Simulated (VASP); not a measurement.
# HfIr3 (Pm-3m) in VASP: a series of runs

Runs on HfIr3. Level: PBE. Tasks: single point, relaxation of cell and atoms.

All numbers are computed with VASP 6.6.1; they aren't measurements. Logs are shortened: lines on timing, memory, paths and dates and some standing lists are left out, and cuts for length are marked.

**1. The structure**

The structure is cubic, space group Pm-3m (No. 221). The conventional cell has a = 3.968 Å, b = 3.968 Å, c = 3.968 Å, α = 90.00°, β = 90.00°, γ = 90.00°. Hf (site symmetry m-3m) is surrounded by 12 Ir at 2.81 Å. Ir (site symmetry 4/mmm) is surrounded by 4 Hf at 2.81 Å and 8 Ir at 2.81 Å.

**2. Single point, PBE**

Contents of INCAR:

```
PREC = Accurate
ENCUT = 520
EDIFF = 1E-6
ISMEAR = 0
SIGMA = 0.1
LREAL = False
LASPH = True
NELM = 100
ALGO = Normal
ISIF = 2
LWAVE = False
LCHARG = False
GGA = PE
NBANDS = 26
```

Contents of KPOINTS:

```
Automatic mesh
0
Gamma
  10 10 10
```

Contents of POSCAR:

```
HfIr3
1.0
    3.9677825566      0.0000000000      0.0000000000
    0.0000000000      3.9677825566      0.0000000000
    0.0000000000      0.0000000000      3.9677825566
Hf Ir
1 3
Direct
    0.0000000000      0.0000000000      0.0000000000
    0.0000000000      0.5000000000      0.5000000000
    0.5000000000      0.0000000000      0.5000000000
    0.5000000000      0.5000000000      0.0000000000
```

Potentials or basis: VASP PAW PBE potentials, release 64 (Hf_pv, Ir).

The run is started by

```bash
> cat potpaw_PBE.64/Hf_pv/POTCAR potpaw_PBE.64/Ir/POTCAR > POTCAR
> mpirun -np 1 vasp_std > vasp.out
```

OUTCAR:

```text
PREC = Accurate
   ENCUT = 520
   EDIFF = 1E-6
   ISMEAR = 0
   LREAL = False
   LASPH = True
   NELM = 100
   ISIF = 2
   GGA = PE

 ion  position               nearest neighbor table
   1  0.000  0.000  0.000-   2 2.81   3 2.81   4 2.81   2 2.81   3 2.81   2 2.81   4 2.81   2 2.81
                             3 2.81   4 2.81   3 2.81   4 2.81
   2  0.000  0.500  0.500-   1 2.81   3 2.81   4 2.81   1 2.81   4 2.81   1 2.81   3 2.81   1 2.81
                             3 2.81   4 2.81   4 2.81   3 2.81
   3  0.500  0.000  0.500-   1 2.81   2 2.81   4 2.81   1 2.81   4 2.81   2 2.81   4 2.81   4 2.81
                             1 2.81   2 2.81   1 2.81   2 2.81
   4  0.500  0.500  0.000-   1 2.81   2 2.81   3 2.81   2 2.81   3 2.81   1 2.81   3 2.81   3 2.81
                             1 2.81   2 2.81   2 2.81   1 2.81

  LATTYP: Found a simple cubic cell.
 ALAT       =     3.9677825566

  Lattice vectors:

 A1 = (   3.9677825566,   0.0000000000,   0.0000000000)
 A2 = (   0.0000000000,   3.9677825566,   0.0000000000)
 A3 = (   0.0000000000,   0.0000000000,   3.9677825566)

Analysis of symmetry for initial positions (statically):
=====================================================================
 Subroutine PRICEL returns:
 Original cell was already a primitive cell.

 Routine SETGRP: Setting up the symmetry group for a
 simple cubic supercell.

 Subroutine GETGRP returns: Found 48 space group operations
 (whereof 48 operations were pure point group operations)
 out of a pool of 48 trial point group operations.

The static configuration has the point symmetry O_h .

Analysis of symmetry for dynamics (positions and initial velocities):
=====================================================================
 Subroutine PRICEL returns:
 Original cell was already a primitive cell.

 Routine SETGRP: Setting up the symmetry group for a
 simple cubic supercell.

 Subroutine GETGRP returns: Found 48 space group operations
 (whereof 48 operations were pure point group operations)
 out of a pool of 48 trial point group operations.

The dynamic configuration has the point symmetry O_h .

 Subroutine INISYM returns: Found 48 space group operations
 (whereof 48 operations are pure point group operations),
 and found     1 'primitive' translations

----------------------------------------------------------------------------------------

                                     Primitive cell

  volume of cell :      62.4660

  direct lattice vectors                    reciprocal lattice vectors
     3.967782557  0.000000000  0.000000000     0.252029940  0.000000000  0.000000000
     0.000000000  3.967782557  0.000000000     0.000000000  0.252029940  0.000000000
     0.000000000  0.000000000  3.967782557     0.000000000  0.000000000  0.252029940

  length of vectors
     3.967782557  3.967782557  3.967782557     0.252029940  0.252029940  0.252029940

  position of ions in fractional coordinates (direct lattice)
     0.000000000  0.000000000  0.000000000
     0.000000000  0.500000000  0.500000000
     0.500000000  0.000000000  0.500000000
     0.500000000  0.500000000  0.000000000

  ion indices of the primitive-cell ions
   primitive index   ion index
                 1           1
                 2           2
                 3           3
                 4           4

----------------------------------------------------------------------------------------

 KPOINTS: Automatic mesh

Automatic generation of k-mesh.
 Grid dimensions read from file:
 generate k-points for:   10   10   10

 Generating k-lattice:

  Cartesian coordinates                     Fractional coordinates (reciprocal lattice)
     0.025202994  0.000000000  0.000000000     0.100000000  0.000000000  0.000000000
     0.000000000  0.025202994  0.000000000     0.000000000  0.100000000  0.000000000
     0.000000000  0.000000000  0.025202994     0.000000000  0.000000000  0.100000000

  Length of vectors
     0.025202994  0.025202994  0.025202994

  Shift w.r.t. Gamma in fractional coordinates (k-lattice)
     0.000000000  0.000000000  0.000000000

 Subroutine IBZKPT returns following result:
 ===========================================

 Found     56 irreducible k-points:

 Following reciprocal coordinates:
            Coordinates               Weight
  0.000000  0.000000  0.000000      1.000000
  0.100000  0.000000  0.000000      6.000000
  0.200000  0.000000  0.000000      6.000000
  0.300000  0.000000  0.000000      6.000000
  0.400000  0.000000  0.000000      6.000000
  0.500000  0.000000  0.000000      3.000000
[... 16 lines left out ...]
  0.200000  0.100000  0.100000     24.000000
  0.300000  0.100000  0.100000     24.000000
 [... further k-points ...]
   k-points           NKPTS =     56   k-points in BZ     NKDIM =     56   number of bands    NBANDS=     26
   number of dos      NEDOS =    301   number of ions     NIONS =      4
   total plane-waves  NPLWV =  27000
   dimension x,y,z NGX =    30 NGY =   30 NGZ =   30
   dimension x,y,z NGXF=    60 NGYF=   60 NGZF=   60
   ions per type =               1   3
   NGX,Y,Z   is equivalent  to a cutoff of  12.57, 12.57, 12.57 a.u.
   NGXF,Y,Z  is equivalent  to a cutoff of  25.14, 25.14, 25.14 a.u.
 SYSTEM =  unknown system
   PREC   = accura    normal or accurate (medium, high low for compatibility)
   ISTART =      0    job   : 0-new  1-cont  2-samecut
   ICHARG =      2    charge: 1-file 2-atom 10-const
   ISPIN  =      1    spin polarized calculation?
   LNONCOLLINEAR =      F non collinear calculations
   LSORBIT =      F    spin-orbit coupling
   LASPH  =      T    aspherical Exc in radial PAW
   ENCUT  =  520.0 eV  38.22 Ry    6.18 a.u.   7.38  7.38  7.38*2*pi/ulx,y,z
   NELM   =    100;   NELMIN=  2; NELMDL= -5     # of ELM steps
   EDIFF  = 0.1E-05   stopping-criterion for ELM
   LREAL  =      F    real-space projection
   EDIFFG = 0.1E-04   stopping-criterion for IOM
   NSW    =      0    number of steps for IOM
   IBRION =     -1    ionic relax: 0-MD 1-quasi-New 2-CG
   NFREE  =      0    steps in history (QN), initial steepest desc. (CG)
   ISIF   =      2    stress and relaxation
   ISYM   =      2    0-nonsym 1-usesym 2-fastsym
   POTIM  = 0.5000    time-step for ionic-motion
   TEBEG  =    0.0;   TEEND  =   0.0 temperature during run
   PSTRESS=    0.0 pullay stress
   NELECT =      37.0000    total number of electrons
   NUPDOWN=      -1.0000    fix difference up-down
   EMIN   =  10.00;   EMAX   =-10.00  energy-range for DOS
   EFERMI =   0.00;   METHOD = LEGACY
   ISMEAR =     0;   SIGMA  =   0.10  broadening in eV -4-tet -1-fermi 0-gaus
   EFERMI_NEDOS =   21; number of points for ismear=-14 and -15
   IALGO  =     38    algorithm
   IMIX   =      4    mixing-type and parameters
     AMIX     =   0.40;   BMIX     =  1.00
     AMIX_MAG =   1.60;   BMIX_MAG =  1.00
  volume/ion in A,a.u.               =      15.62       105.39
  Fermi-wavevector in a.u.,A,eV,Ry     =   1.374868  2.598123 25.718561  1.890261
  Thomas-Fermi vector in A             =   2.500255
   LORBIT       =      0    0 simple, 1 ext, 2 COOP (PROOUT), +10 PAW based schemes
   GGA     = PE    functional components
   LHFCALC =     F    Hartree Fock is set to
   AEXX    =    0.0000 exact exchange contribution
   IVDW    =     0    specifies the selected vdW correction
   LEPSILON=     F    determine dielectric tensor
   LRPA    =     F    only Hartree local field effects (RPA)
 non-spin polarized calculation
 Gauss-broadening in eV      SIGMA  =   0.10
  energy-cutoff  :      520.00
  volume of cell :       62.47
 maximum number of plane-waves:      1743
 NGX is ok and might be reduce to    30
   NGX = 15   NGY = 15   NGZ = 15

 number of electron      37.0000006 magnetization

 Free energy of the ion-electron system (eV)
  ---------------------------------------------------
  ext. energy  EPLUGINS =         0.00000000
  ---------------------------------------------------
  free energy    TOTEN  =       -39.70628235 eV

  energy without entropy =      -39.69145935  energy(sigma->0) =      -39.69887085

 E-fermi :   8.0583     XC(G=0): -13.3033

 val. band max:        8.0493409010   @ k =   0.2000   0.0000   0.0000
 cond. band min:       8.0587995195   @ k =   0.2000   0.2000   0.1000
 fundamental gap:      0.0094586184
 Fermi energy:         8.0582989844

 k-point     1 :       0.0000    0.0000    0.0000
  band No.  band energies     occupation
      1     -21.9197      2.00000
      2     -21.9197      2.00000
      3     -21.9197      2.00000
      4      -1.2395      2.00000
      5       1.9547      2.00000
      6       1.9717      2.00000
[... 18 lines left out ...]
     25      14.5987      0.00000
     26      14.5987      0.00000

 k-point     2 :       0.1000    0.0000    0.0000
  band No.  band energies     occupation
      1     -21.9271      2.00000
      2     -21.9209      2.00000
      3     -21.9209      2.00000
      4      -1.0949      2.00000
      5       2.0232      2.00000
      6       2.0661      2.00000
[... 18 lines left out ...]
     25      14.5769      0.00000
     26      14.6236      0.00000

 k-point     3 :       0.2000    0.0000    0.0000
  band No.  band energies     occupation
      1     -21.9466      2.00000
      2     -21.9241      2.00000
      3     -21.9241      2.00000
      4      -0.6723      2.00000
      5       2.1748      2.00000
      6       2.3545      2.00000
[... 572 lines left out ...]
 k-point    23 :       0.2000    0.1000    0.1000
  band No.  band energies     occupation
      1     -21.9496      2.00000
      2     -21.9313      2.00000
      3     -21.9284      2.00000
      4      -0.4123      2.00000
      5       2.3785      2.00000
      6       2.4762      2.00000
[... 18 lines left out ...]
     25      13.9180      0.00000
     26      15.1697      0.00000

 k-point    24 :       0.3000    0.1000    0.1000
  band No.  band energies     occupation
      1     -21.9700      2.00000
      2     -21.9357      2.00000
      3     -21.9313      2.00000
      4       0.2205      2.00000
      5       2.5178      2.00000
      6       2.8579      2.00000
[... 18 lines left out ...]
     25      13.5002      0.00000
     26      15.8947      0.00000

 [... further k-points ...]

------------------------ aborting loop because EDIFF is reached ----------------------------------------

  FORCE on cell =-STRESS in cart. coord.  units (eV):
  Direction    XX          YY          ZZ          XY          YZ          ZX
  --------------------------------------------------------------------------------------
  -------------------------------------------------------------------------------------
  Total       -0.3193975     -0.3193975     -0.3193975      0.0000000     -0.0000000      0.0000000
  in kB       -8.1921625     -8.1921625     -8.1921625      0.0000000     -0.0000000      0.0000000
  external PRESSURE =      -8.1921625 kB  Pullay stress =       0.0000000 kB

 VOLUME and BASIS-vectors are now :
 -----------------------------------------------------------------------------
  energy-cutoff  :      520.00
  volume of cell :       62.47
      direct lattice vectors                 reciprocal lattice vectors
     3.967782557  0.000000000  0.000000000     0.252029940  0.000000000  0.000000000
     0.000000000  3.967782557  0.000000000     0.000000000  0.252029940  0.000000000
     0.000000000  0.000000000  3.967782557     0.000000000  0.000000000  0.252029940

 POSITION                                       TOTAL-FORCE (eV/Angst)
 -----------------------------------------------------------------------------------
      0.00000      0.00000      0.00000         0.000000      0.000000      0.000000
      0.00000      1.98389      1.98389         0.000000      0.000000      0.000000
      1.98389      0.00000      1.98389         0.000000      0.000000      0.000000
      1.98389      1.98389      0.00000         0.000000      0.000000      0.000000
 -----------------------------------------------------------------------------------
    total drift:                                0.000000      0.000000     -0.000000

  FREE ENERGIE OF THE ION-ELECTRON SYSTEM (eV)
  ---------------------------------------------------
  free  energy   TOTEN  =       -39.7062823546 eV

  energy  without entropy=      -39.6914593453  energy(sigma->0) =      -39.69887085
```

It took 40 s on 1 thread of AMD EPYC 9R45 (Zen 5), shared host; peak memory 0.19 GiB.

Results:

```yaml
Free_energy: -39.7063 eV
Pressure: -0.8 GPa
Band_gap_on_the_k_mesh: none (metal or under the smearing width)
```

**3. Relaxation of cell and atoms, PBE**

Contents of INCAR:

```
  PREC = Accurate
  ENCUT = 600
  EDIFF = 1E-6
  ISMEAR = 0
  SIGMA = 0.1
  LREAL = F
  LASPH = T
  NELM = 100
  ALGO = Normal
  ISIF = 3
  LWAVE = F
  LCHARG = F
  GGA = PE
  IBRION = 2
  NSW = 100
  EDIFFG = -0.005
```

KPOINTS is that of step 2.

Contents of POSCAR:

```
HfIr3
1.0
    3.9682363253      0.0000000000      0.0000000000
    0.0000000000      3.9682363253      0.0000000000
    0.0000000000      0.0000000000      3.9682363253
Hf Ir
1 3
Direct
    0.0000000000      0.0000000000      0.0000000000
    0.0000000000      0.5000000000      0.5000000000
    0.5000000000      0.0000000000      0.5000000000
    0.5000000000      0.5000000000      0.0000000000
```

Potentials or basis: VASP PAW PBE potentials, release 64 (Hf_pv, Ir).

The run is started by

```bash
> cat potpaw_PBE.64/Hf_pv/POTCAR potpaw_PBE.64/Ir/POTCAR > POTCAR
> mpirun -np 1 vasp_std > vasp.out
```

Run time: 94 s. Hardware: 1 thread of AMD EPYC 9R45 (Zen 5), shared host; peak memory 0.22 GiB.

The run converged. Its results:

```
Free energy                            : -39.7075 eV
Relaxed volume                         : 15.57 Å³/atom
Relaxed cell                           : a = 3.964 Å, b = 3.964 Å, c = 3.964 Å, α = 90.00°, β = 90.00°, γ = 90.00°
Space group after relaxing (to 0.05 Å) : Pm-3m (No. 221)
Energy gained by relaxing              : 0.1 meV/atom
Ionic steps                            : 3
Pressure after relaxing                : 0.0 GPa
Band gap on the k mesh                 : none (metal or under the smearing width)
```

The path:
```tsv
step	energy change (eV)	largest force (eV/Å)	pressure (GPa)	volume (Å³)
1	0.0000	0.0000	-0.85	62.49
2	0.0039	0.0000	2.60	61.74
3	-0.0005	0.0000	0.00	62.29
```

Final structure:
```
Hf Ir
1.0
     3.96409    0.00000    0.00000
     0.00000    3.96409    0.00000
     0.00000    0.00000    3.96409
Hf Ir
1 3
Direct
  0.00000 0.00000 0.00000
  0.00000 0.50000 0.50000
  0.50000 0.00000 0.50000
  0.50000 0.50000 0.00000
```

Levels at points of the mesh, in eV from the Fermi level:
| k point | band 15 | band 16 | band 17 | band 18 | band 19 | band 20 | band 21 | band 22 |
| --- | --- | --- | --- | --- | --- | --- | --- | --- |
| (0.00, 0.00, 0.00) | 0.00 | 1.27 | 1.83 | 1.83 | 1.83 | 2.86 | 2.86 | 2.86 |
| (0.50, 0.00, 0.00) | -1.60 | -1.13 | -1.04 | -1.04 | 0.34 | 1.83 | 2.00 | 2.00 |
| (0.50, 0.50, 0.00) | -1.63 | -1.55 | -1.53 | -1.53 | -0.70 | -0.62 | 2.89 | 2.89 |
| (0.50, 0.50, 0.50) | -1.59 | -0.07 | 0.80 | 0.80 | 0.80 | 1.32 | 1.32 | 1.32 |

Spin-orbit coupling is left out, which matters for the levels of Hf, Ir.
